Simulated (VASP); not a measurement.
# Cs3GaF6 (Fm-3m) in VASP: a series of runs

The runs below take Cs3GaF6 through single point, relaxation of cell and atoms, with PBEsol.

Everything below comes from runs of VASP 6.6.1. Logs are shortened: lines on timing, memory, paths and dates and some standing lists are left out, and cuts for length are marked.

## (1) The cell of the first run

The structure is cubic, space group Fm-3m (No. 225). The conventional cell has a = 9.359 Å, b = 9.359 Å, c = 9.359 Å, α = 90.00°, β = 90.00°, γ = 90.00°. Cs (site symmetry -43m) has 12 F at 3.34 Å and 4 Cs at 4.05 Å and 4 Ga at 4.05 Å within 4.4 Å. Within 3.7 Å of Cs (site symmetry m-3m) lie 6 F at 2.77 Å. Within 2.5 Å of Ga (site symmetry m-3m) lie 6 F at 1.91 Å. F (site symmetry 4mm) has 1 Ga at 1.91 Å within 2.5 Å.

## (2) Single point, PBEsol

INCAR reads:

```
  ALGO = Normal
  EDIFF = 1E-7
  ENCUT = 520
  GGA = PS
  ISIF = 2
  ISMEAR = -1
  LASPH = True
  LCHARG = False
  LREAL = False
  LWAVE = False
  NBANDS = 52
  NELM = 80
  PREC = Accurate
  SIGMA = 0.01
```

KPOINTS reads:

```
k-points
0
Gamma
  5 5 5
```

POSCAR reads:

```
Cs3GaF6
1.0
    0.0000000000      4.6793060997      4.6793060997
    4.6793060997      0.0000000000      4.6793060997
    4.6793060997      4.6793060997      0.0000000000
Cs Ga F
3 1 6
Direct
    0.7500000000      0.7500000000      0.7500000000
    0.2500000000      0.2500000000      0.2500000000
    0.5000000000      0.5000000000      0.5000000000
    0.0000000000      0.0000000000      0.0000000000
    0.7959887103      0.2040112897      0.2040112897
    0.2040112897      0.2040112897      0.7959887103
    0.2040112897      0.7959887103      0.7959887103
    0.2040112897      0.7959887103      0.2040112897
    0.7959887103      0.2040112897      0.7959887103
    0.7959887103      0.7959887103      0.2040112897
```

Potentials or basis: VASP PAW PBE potentials, release 64 (Cs_sv, Ga_d, F).

Started as:

```console
cat potpaw_PBE.64/Cs_sv/POTCAR potpaw_PBE.64/Ga_d/POTCAR potpaw_PBE.64/F/POTCAR > POTCAR
mpirun -np 1 vasp_std > vasp.out
```

OUTCAR:

```text
EDIFF = 1E-7
   ENCUT = 520
   GGA = PS
   ISIF = 2
   ISMEAR = -1
   LASPH = True
   LREAL = False
   NELM = 80
   PREC = Accurate

 ion  position               nearest neighbor table
   1  0.750  0.750  0.750-
   2  0.250  0.250  0.250-
   3  0.500  0.500  0.500-
   4  0.000  0.000  0.000-   5 1.91   6 1.91   7 1.91   8 1.91   9 1.91  10 1.91
   5  0.796  0.204  0.204-   4 1.91
   6  0.204  0.204  0.796-   4 1.91
   7  0.204  0.796  0.796-   4 1.91
   8  0.204  0.796  0.204-   4 1.91
   9  0.796  0.204  0.796-   4 1.91
  10  0.796  0.796  0.204-   4 1.91

  LATTYP: Found a face centered cubic cell.
 ALAT       =     9.3586121994

  Lattice vectors:

 A1 = (   0.0000000000,   4.6793060997,   4.6793060997)
 A2 = (   4.6793060997,   0.0000000000,   4.6793060997)
 A3 = (   4.6793060997,   4.6793060997,   0.0000000000)

Analysis of symmetry for initial positions (statically):
=====================================================================
 Subroutine PRICEL returns:
 Original cell was already a primitive cell.

 Routine SETGRP: Setting up the symmetry group for a
 face centered cubic supercell.

 Subroutine GETGRP returns: Found 48 space group operations
 (whereof 48 operations were pure point group operations)
 out of a pool of 48 trial point group operations.

The static configuration has the point symmetry O_h .

Analysis of symmetry for dynamics (positions and initial velocities):
=====================================================================
 Subroutine PRICEL returns:
 Original cell was already a primitive cell.

 Routine SETGRP: Setting up the symmetry group for a
 face centered cubic supercell.

 Subroutine GETGRP returns: Found 48 space group operations
 (whereof 48 operations were pure point group operations)
 out of a pool of 48 trial point group operations.

The dynamic configuration has the point symmetry O_h .

 Subroutine INISYM returns: Found 48 space group operations
 (whereof 48 operations are pure point group operations),
 and found     1 'primitive' translations

----------------------------------------------------------------------------------------

                                     Primitive cell

  volume of cell :     204.9153

  direct lattice vectors                    reciprocal lattice vectors
     0.000000000  4.679306100  4.679306100    -0.106853450  0.106853450  0.106853450
     4.679306100  0.000000000  4.679306100     0.106853450 -0.106853450  0.106853450
     4.679306100  4.679306100  0.000000000     0.106853450  0.106853450 -0.106853450

  length of vectors
     6.617538149  6.617538149  6.617538149     0.185075604  0.185075604  0.185075604

  position of ions in fractional coordinates (direct lattice)
     0.750000000  0.750000000  0.750000000
     0.250000000  0.250000000  0.250000000
     0.500000000  0.500000000  0.500000000
     0.000000000  0.000000000  0.000000000
     0.795988710  0.204011290  0.204011290
     0.204011290  0.204011290  0.795988710
     0.204011290  0.795988710  0.795988710
     0.204011290  0.795988710  0.204011290
     0.795988710  0.204011290  0.795988710
     0.795988710  0.795988710  0.204011290

  ion indices of the primitive-cell ions
   primitive index   ion index
                 1           1
                 2           2
                 3           3
                 4           4
                 5           5
                 6           6
                 7           7
                 8           8
                 9           9
                10          10

----------------------------------------------------------------------------------------

 KPOINTS: k-points

Automatic generation of k-mesh.
 Grid dimensions read from file:
 generate k-points for:    5    5    5

 Generating k-lattice:

  Cartesian coordinates                     Fractional coordinates (reciprocal lattice)
    -0.021370690  0.021370690  0.021370690     0.200000000  0.000000000  0.000000000
     0.021370690 -0.021370690  0.021370690     0.000000000  0.200000000  0.000000000
     0.021370690  0.021370690 -0.021370690     0.000000000  0.000000000  0.200000000

  Length of vectors
     0.037015121  0.037015121  0.037015121

  Shift w.r.t. Gamma in fractional coordinates (k-lattice)
     0.000000000  0.000000000  0.000000000

 Subroutine IBZKPT returns following result:
 ===========================================

 Found     10 irreducible k-points:

 Following reciprocal coordinates:
            Coordinates               Weight
  0.000000  0.000000  0.000000      1.000000
  0.200000  0.000000  0.000000      8.000000
  0.400000  0.000000  0.000000      8.000000
  0.200000  0.200000  0.000000      6.000000
  0.400000  0.200000  0.000000     24.000000
 -0.400000  0.200000  0.000000     24.000000
 -0.200000  0.200000  0.000000     12.000000
  0.400000  0.400000  0.000000      6.000000
 -0.400000  0.400000  0.000000     12.000000
 -0.400000  0.400000  0.200000     24.000000
   k-points           NKPTS =     10   k-points in BZ     NKDIM =     10   number of bands    NBANDS=     52
   number of dos      NEDOS =    301   number of ions     NIONS =     10
   total plane-waves  NPLWV = 125000
   dimension x,y,z NGX =    50 NGY =   50 NGZ =   50
   dimension x,y,z NGXF=   100 NGYF=  100 NGZF=  100
   ions per type =               3   1   6
   NGX,Y,Z   is equivalent  to a cutoff of  12.56, 12.56, 12.56 a.u.
   NGXF,Y,Z  is equivalent  to a cutoff of  25.12, 25.12, 25.12 a.u.
 SYSTEM =  unknown system
   PREC   = accura    normal or accurate (medium, high low for compatibility)
   ISTART =      0    job   : 0-new  1-cont  2-samecut
   ICHARG =      2    charge: 1-file 2-atom 10-const
   ISPIN  =      1    spin polarized calculation?
   LNONCOLLINEAR =      F non collinear calculations
   LSORBIT =      F    spin-orbit coupling
   LASPH  =      T    aspherical Exc in radial PAW
   ENCUT  =  520.0 eV  38.22 Ry    6.18 a.u.  12.30 12.30 12.30*2*pi/ulx,y,z
   NELM   =     80;   NELMIN=  2; NELMDL= -5     # of ELM steps
   EDIFF  = 0.1E-06   stopping-criterion for ELM
   LREAL  =      F    real-space projection
   EDIFFG = 0.1E-05   stopping-criterion for IOM
   NSW    =      0    number of steps for IOM
   IBRION =     -1    ionic relax: 0-MD 1-quasi-New 2-CG
   NFREE  =      0    steps in history (QN), initial steepest desc. (CG)
   ISIF   =      2    stress and relaxation
   ISYM   =      2    0-nonsym 1-usesym 2-fastsym
   POTIM  = 0.5000    time-step for ionic-motion
   TEBEG  =    0.0;   TEEND  =   0.0 temperature during run
   PSTRESS=    0.0 pullay stress
   NELECT =      82.0000    total number of electrons
   NUPDOWN=      -1.0000    fix difference up-down
   EMIN   =  10.00;   EMAX   =-10.00  energy-range for DOS
   EFERMI =   0.00;   METHOD = LEGACY
   ISMEAR =    -1;   SIGMA  =   0.01  broadening in eV -4-tet -1-fermi 0-gaus
   EFERMI_NEDOS =   21; number of points for ismear=-14 and -15
   IALGO  =     38    algorithm
   IMIX   =      4    mixing-type and parameters
     AMIX     =   0.40;   BMIX     =  1.00
     AMIX_MAG =   1.60;   BMIX_MAG =  1.00
  volume/ion in A,a.u.               =      20.49       138.28
  Fermi-wavevector in a.u.,A,eV,Ry     =   1.206391  2.279748 19.801628  1.455379
  Thomas-Fermi vector in A             =   2.342059
   LORBIT       =      0    0 simple, 1 ext, 2 COOP (PROOUT), +10 PAW based schemes
   GGA     = PS    functional components
   LHFCALC =     F    Hartree Fock is set to
   AEXX    =    0.0000 exact exchange contribution
   IVDW    =     0    specifies the selected vdW correction
   LEPSILON=     F    determine dielectric tensor
   LRPA    =     F    only Hartree local field effects (RPA)
 non-spin polarized calculation
  energy-cutoff  :      520.00
  volume of cell :      204.92
 maximum number of plane-waves:      5577
 NGX is ok and might be reduce to    50
   NGX = 25   NGY = 25   NGZ = 25

 number of electron      81.9999971 magnetization

 Free energy of the ion-electron system (eV)
  ---------------------------------------------------
  ext. energy  EPLUGINS =         0.00000000
  ---------------------------------------------------
  free energy    TOTEN  =       -45.85476766 eV

  energy without entropy =      -45.85476766  energy(sigma->0) =      -45.85476766

 E-fermi :  -1.3666     XC(G=0):  -9.0650

 val. band max:       -1.6876943301   @ k =  -0.4000   0.2000   0.0000
 cond. band min:       4.3310473349   @ k =   0.0000   0.0000   0.0000
 fundamental gap:      6.0187416650
 Fermi energy:        -1.3665885132

 k-point     1 :       0.0000    0.0000    0.0000
  band No.  band energies     occupation
      1     -21.7803      2.00000
      2     -21.1588      2.00000
      3     -21.1588      2.00000
      4     -21.1588      2.00000
      5     -21.0636      2.00000
      6     -21.0636      2.00000
[... 44 lines left out ...]
     51       7.9847      0.00000
     52       9.7761      0.00000

 k-point     2 :       0.2000    0.0000    0.0000
  band No.  band energies     occupation
      1     -21.7558      2.00000
      2     -21.1884      2.00000
      3     -21.1560      2.00000
      4     -21.1560      2.00000
      5     -21.0663      2.00000
      6     -21.0663      2.00000
[... 44 lines left out ...]
     51       8.0590      0.00000
     52       9.0073      0.00000

 k-point     3 :       0.4000    0.0000    0.0000
  band No.  band energies     occupation
      1     -21.7099      2.00000
      2     -21.2421      2.00000
      3     -21.1511      2.00000
      4     -21.1511      2.00000
      5     -21.0715      2.00000
      6     -21.0715      2.00000
[... 44 lines left out ...]
     51       8.2227      0.00000
     52       8.3854      0.00000

 k-point     4 :       0.2000    0.2000    0.0000
  band No.  band energies     occupation
      1     -21.7491      2.00000
      2     -21.1829      2.00000
      3     -21.1595      2.00000
      4     -21.1595      2.00000
      5     -21.0758      2.00000
      6     -21.0629      2.00000
[... 44 lines left out ...]
     51       8.0509      0.00000
     52       8.7512      0.00000

 k-point     5 :       0.4000    0.2000    0.0000
  band No.  band energies     occupation
      1     -21.7128      2.00000
      2     -21.2164      2.00000
      3     -21.1571      2.00000
      4     -21.1566      2.00000
      5     -21.0876      2.00000
      6     -21.0658      2.00000
[... 44 lines left out ...]
     51       8.3030      0.00000
     52       8.6713      0.00000

 k-point     6 :      -0.4000    0.2000    0.0000
  band No.  band energies     occupation
      1     -21.6958      2.00000
      2     -21.2365      2.00000
      3     -21.1608      2.00000
      4     -21.1516      2.00000
      5     -21.0832      2.00000
      6     -21.0714      2.00000
[... 44 lines left out ...]
     51       8.1013      0.00000
     52       8.2252      0.00000

 k-point     7 :      -0.2000    0.2000    0.0000
  band No.  band energies     occupation
      1     -21.7250      2.00000
      2     -21.2137      2.00000
      3     -21.1621      2.00000
      4     -21.1509      2.00000
      5     -21.0718      2.00000
      6     -21.0712      2.00000
[... 44 lines left out ...]
     51       8.1782      0.00000
     52       8.4329      0.00000

 k-point     8 :       0.4000    0.4000    0.0000
  band No.  band energies     occupation
      1     -21.7005      2.00000
      2     -21.1896      2.00000
      3     -21.1609      2.00000
      4     -21.1609      2.00000
      5     -21.1233      2.00000
      6     -21.0624      2.00000
[... 44 lines left out ...]
     51       8.6405      0.00000
     52       8.9432      0.00000

 k-point     9 :      -0.4000    0.4000    0.0000
  band No.  band energies     occupation
      1     -21.6900      2.00000
      2     -21.1986      2.00000
      3     -21.1749      2.00000
      4     -21.1577      2.00000
      5     -21.1124      2.00000
      6     -21.0654      2.00000
[... 44 lines left out ...]
     51       8.7468      0.00000
     52       8.7665      0.00000

 k-point    10 :      -0.4000    0.4000    0.2000
  band No.  band energies     occupation
      1     -21.6923      2.00000
      2     -21.2140      2.00000
      3     -21.1663      2.00000
      4     -21.1611      2.00000
      5     -21.0974      2.00000
      6     -21.0684      2.00000
[... 44 lines left out ...]
     51       8.2152      0.00000
     52       8.6263      0.00000

------------------------ aborting loop because EDIFF is reached ----------------------------------------

  FORCE on cell =-STRESS in cart. coord.  units (eV):
  Direction    XX          YY          ZZ          XY          YZ          ZX
  --------------------------------------------------------------------------------------
  -------------------------------------------------------------------------------------
  Total        0.0738456      0.0738456      0.0738456     -0.0000000     -0.0000000      0.0000000
  in kB        0.5773787      0.5773787      0.5773787     -0.0000000     -0.0000000      0.0000000
  external PRESSURE =       0.5773787 kB  Pullay stress =       0.0000000 kB

 VOLUME and BASIS-vectors are now :
 -----------------------------------------------------------------------------
  energy-cutoff  :      520.00
  volume of cell :      204.92
      direct lattice vectors                 reciprocal lattice vectors
     0.000000000  4.679306100  4.679306100    -0.106853450  0.106853450  0.106853450
     4.679306100  0.000000000  4.679306100     0.106853450 -0.106853450  0.106853450
     4.679306100  4.679306100  0.000000000     0.106853450  0.106853450 -0.106853450

 POSITION                                       TOTAL-FORCE (eV/Angst)
 -----------------------------------------------------------------------------------
      7.01896      7.01896      7.01896        -0.000000      0.000000      0.000000
      2.33965      2.33965      2.33965        -0.000000     -0.000000     -0.000000
      4.67931      4.67931      4.67931        -0.000000     -0.000000     -0.000000
      0.00000      0.00000      0.00000        -0.000000      0.000000      0.000000
      1.90926      4.67931      4.67931         0.065106      0.000000      0.000000
      4.67931      4.67931      1.90926        -0.000000      0.000000      0.065106
      7.44935      4.67931      4.67931        -0.065106      0.000000      0.000000
      4.67931      1.90926      4.67931        -0.000000      0.065106      0.000000
      4.67931      7.44935      4.67931        -0.000000     -0.065106      0.000000
      4.67931      4.67931      7.44935        -0.000000      0.000000     -0.065106
 -----------------------------------------------------------------------------------
    total drift:                                0.000000      0.000000      0.000000

  FREE ENERGIE OF THE ION-ELECTRON SYSTEM (eV)
  ---------------------------------------------------
  free  energy   TOTEN  =       -45.8547676583 eV

  energy  without entropy=      -45.8547676583  energy(sigma->0) =      -45.85476766
```

Run time: 3.4 min. Hardware: 1 thread of Intel Xeon Platinum 8488C (Sapphire Rapids), shared host; peak memory 0.39 GiB.

Results:

| Quantity | Value |
| --- | --- |
| Free energy | -45.8548 eV |
| Pressure | 0.1 GPa |
| Largest force | 0.065 eV/Å |
| Band gap on the k mesh | 6.02 eV (least direct gap 6.08 eV) |

Forces in eV/Å, atoms in the order of the input:
```
Cs   0.000  0.000  0.000
Cs   0.000  0.000  0.000
Cs   0.000  0.000  0.000
Ga   0.000  0.000  0.000
F    0.065  0.000  0.000
F    0.000  0.000  0.065
F   -0.065  0.000  0.000
F    0.000  0.065  0.000
F    0.000 -0.065  0.000
F    0.000  0.000 -0.065
```

Levels at points of the mesh, in eV from the valence-band top:
| k point | band 39 | band 40 | band 41 | band 42 | band 43 | band 44 |
| --- | --- | --- | --- | --- | --- | --- |
| (0.00, 0.00, 0.00) | -0.07 | -0.07 | -0.07 | 6.02 | 7.60 | 7.60 |

Caveat: the PAW data sets were made with another functional, which shifts forces and pressure a little; spin-orbit coupling is left out, which moves the levels of the heavy elements; an odd mesh through Γ misses points on the zone boundary, where band edges can lie.

## (3) Relaxation of cell and atoms, PBEsol

This run uses another cell than the first one, of 20.79 Å³/atom.

INCAR reads:

```
PREC = Accurate
ENCUT = 600
EDIFF = 1E-6
ISMEAR = -1
SIGMA = 0.01
LREAL = False
LASPH = True
NELM = 80
ALGO = Normal
ISIF = 3
LWAVE = False
LCHARG = False
GGA = PS
IBRION = 2
NSW = 80
EDIFFG = -0.01
```

KPOINTS reads:

```
Automatic mesh
0
Gamma
  5 5 5
```

POSCAR reads:

```
Cs3GaF6
1.0
    0.0000000000      4.7018173000      4.7018173000
    4.7018173000      0.0000000000      4.7018173000
    4.7018173000      4.7018173000      0.0000000000
Cs Ga F
3 1 6
Direct
    0.7500000000      0.7500000000      0.7500000000
    0.2500000000      0.2500000000      0.2500000000
    0.5000000000      0.5000000000      0.5000000000
    0.0000000000      0.0000000000      0.0000000000
    0.7970743400      0.2029256600      0.2029256600
    0.2029256600      0.2029256600      0.7970743400
    0.2029256600      0.7970743400      0.7970743400
    0.2029256600      0.7970743400      0.2029256600
    0.7970743400      0.2029256600      0.7970743400
    0.7970743400      0.7970743400      0.2029256600
```

Potentials or basis: VASP PAW PBE potentials, release 64 (Cs_sv, Ga_d, F).

Started as:

```console
cat potpaw_PBE.64/Cs_sv/POTCAR potpaw_PBE.64/Ga_d/POTCAR potpaw_PBE.64/F/POTCAR > POTCAR
mpirun -np 1 vasp_std > vasp.out
```

Wall time 14 min (1 thread of Intel Xeon Platinum 8488C (Sapphire Rapids), shared host); peak memory 0.48 GiB.

It converged, with:

```
Free energy                           : -45.8720 eV
Relaxed volume                        : 20.43 Å³/atom
Relaxed cell                          : a = 6.611 Å, b = 6.611 Å, c = 6.611 Å, α = 60.00°, β = 60.00°, γ = 60.00°
Space group after relaxing (to 0.1 Å) : Fm-3m (No. 225)
Energy gained by relaxing             : 1.0 meV/atom
Ionic steps                           : 6
Pressure after relaxing               : 0.0 GPa
Band gap on the k mesh                : 6.02 eV (least direct gap 6.10 eV)
```

Step by step:
```
step  energy change (eV)  largest force (eV/Å)  pressure (GPa)  volume (Å³)
   1              0.0000                0.1468           -0.30       207.89
   2             -0.0066                0.0572           -0.29       206.70
   3             -0.0092                0.0311           -0.27       205.55
   4             -0.0093                0.0449           -0.26       205.36
   5             -0.0100                0.0191            0.12       203.79
   6             -0.0102                0.0002            0.00       204.26
```

Final structure:
```xyz
10
Lattice="0.0000 4.6743 4.6743 4.6743 0.0000 4.6743 4.6743 4.6743 0.0000" Properties=species:S:1:pos:R:3 pbc="T T T"
Cs    7.0115    7.0115    7.0115
Cs    2.3372    2.3372    2.3372
Cs    4.6743    4.6743    4.6743
Ga    0.0000    0.0000    0.0000
F     1.9119    4.6743    4.6743
F     4.6743    4.6743    1.9119
F     7.4368    4.6743    4.6743
F     4.6743    1.9119    4.6743
F     4.6743    7.4368    4.6743
F     4.6743    4.6743    7.4368
```

Levels at points of the mesh, in eV from the valence-band top:
| k point | band 37 | band 38 | band 39 | band 40 | band 41 | band 42 | band 43 | band 44 | band 45 | band 46 |
| --- | --- | --- | --- | --- | --- | --- | --- | --- | --- | --- |
| (0.00, 0.00, 0.00) | -0.42 | -0.42 | -0.08 | -0.08 | -0.08 | 6.02 | 7.61 | 7.61 | 8.80 | 8.80 |

Caveat: the PAW data sets were made with another functional, which shifts forces and pressure a little; spin-orbit coupling is left out, which moves the levels of the heavy elements; an odd mesh through Γ misses points on the zone boundary, where band edges can lie.
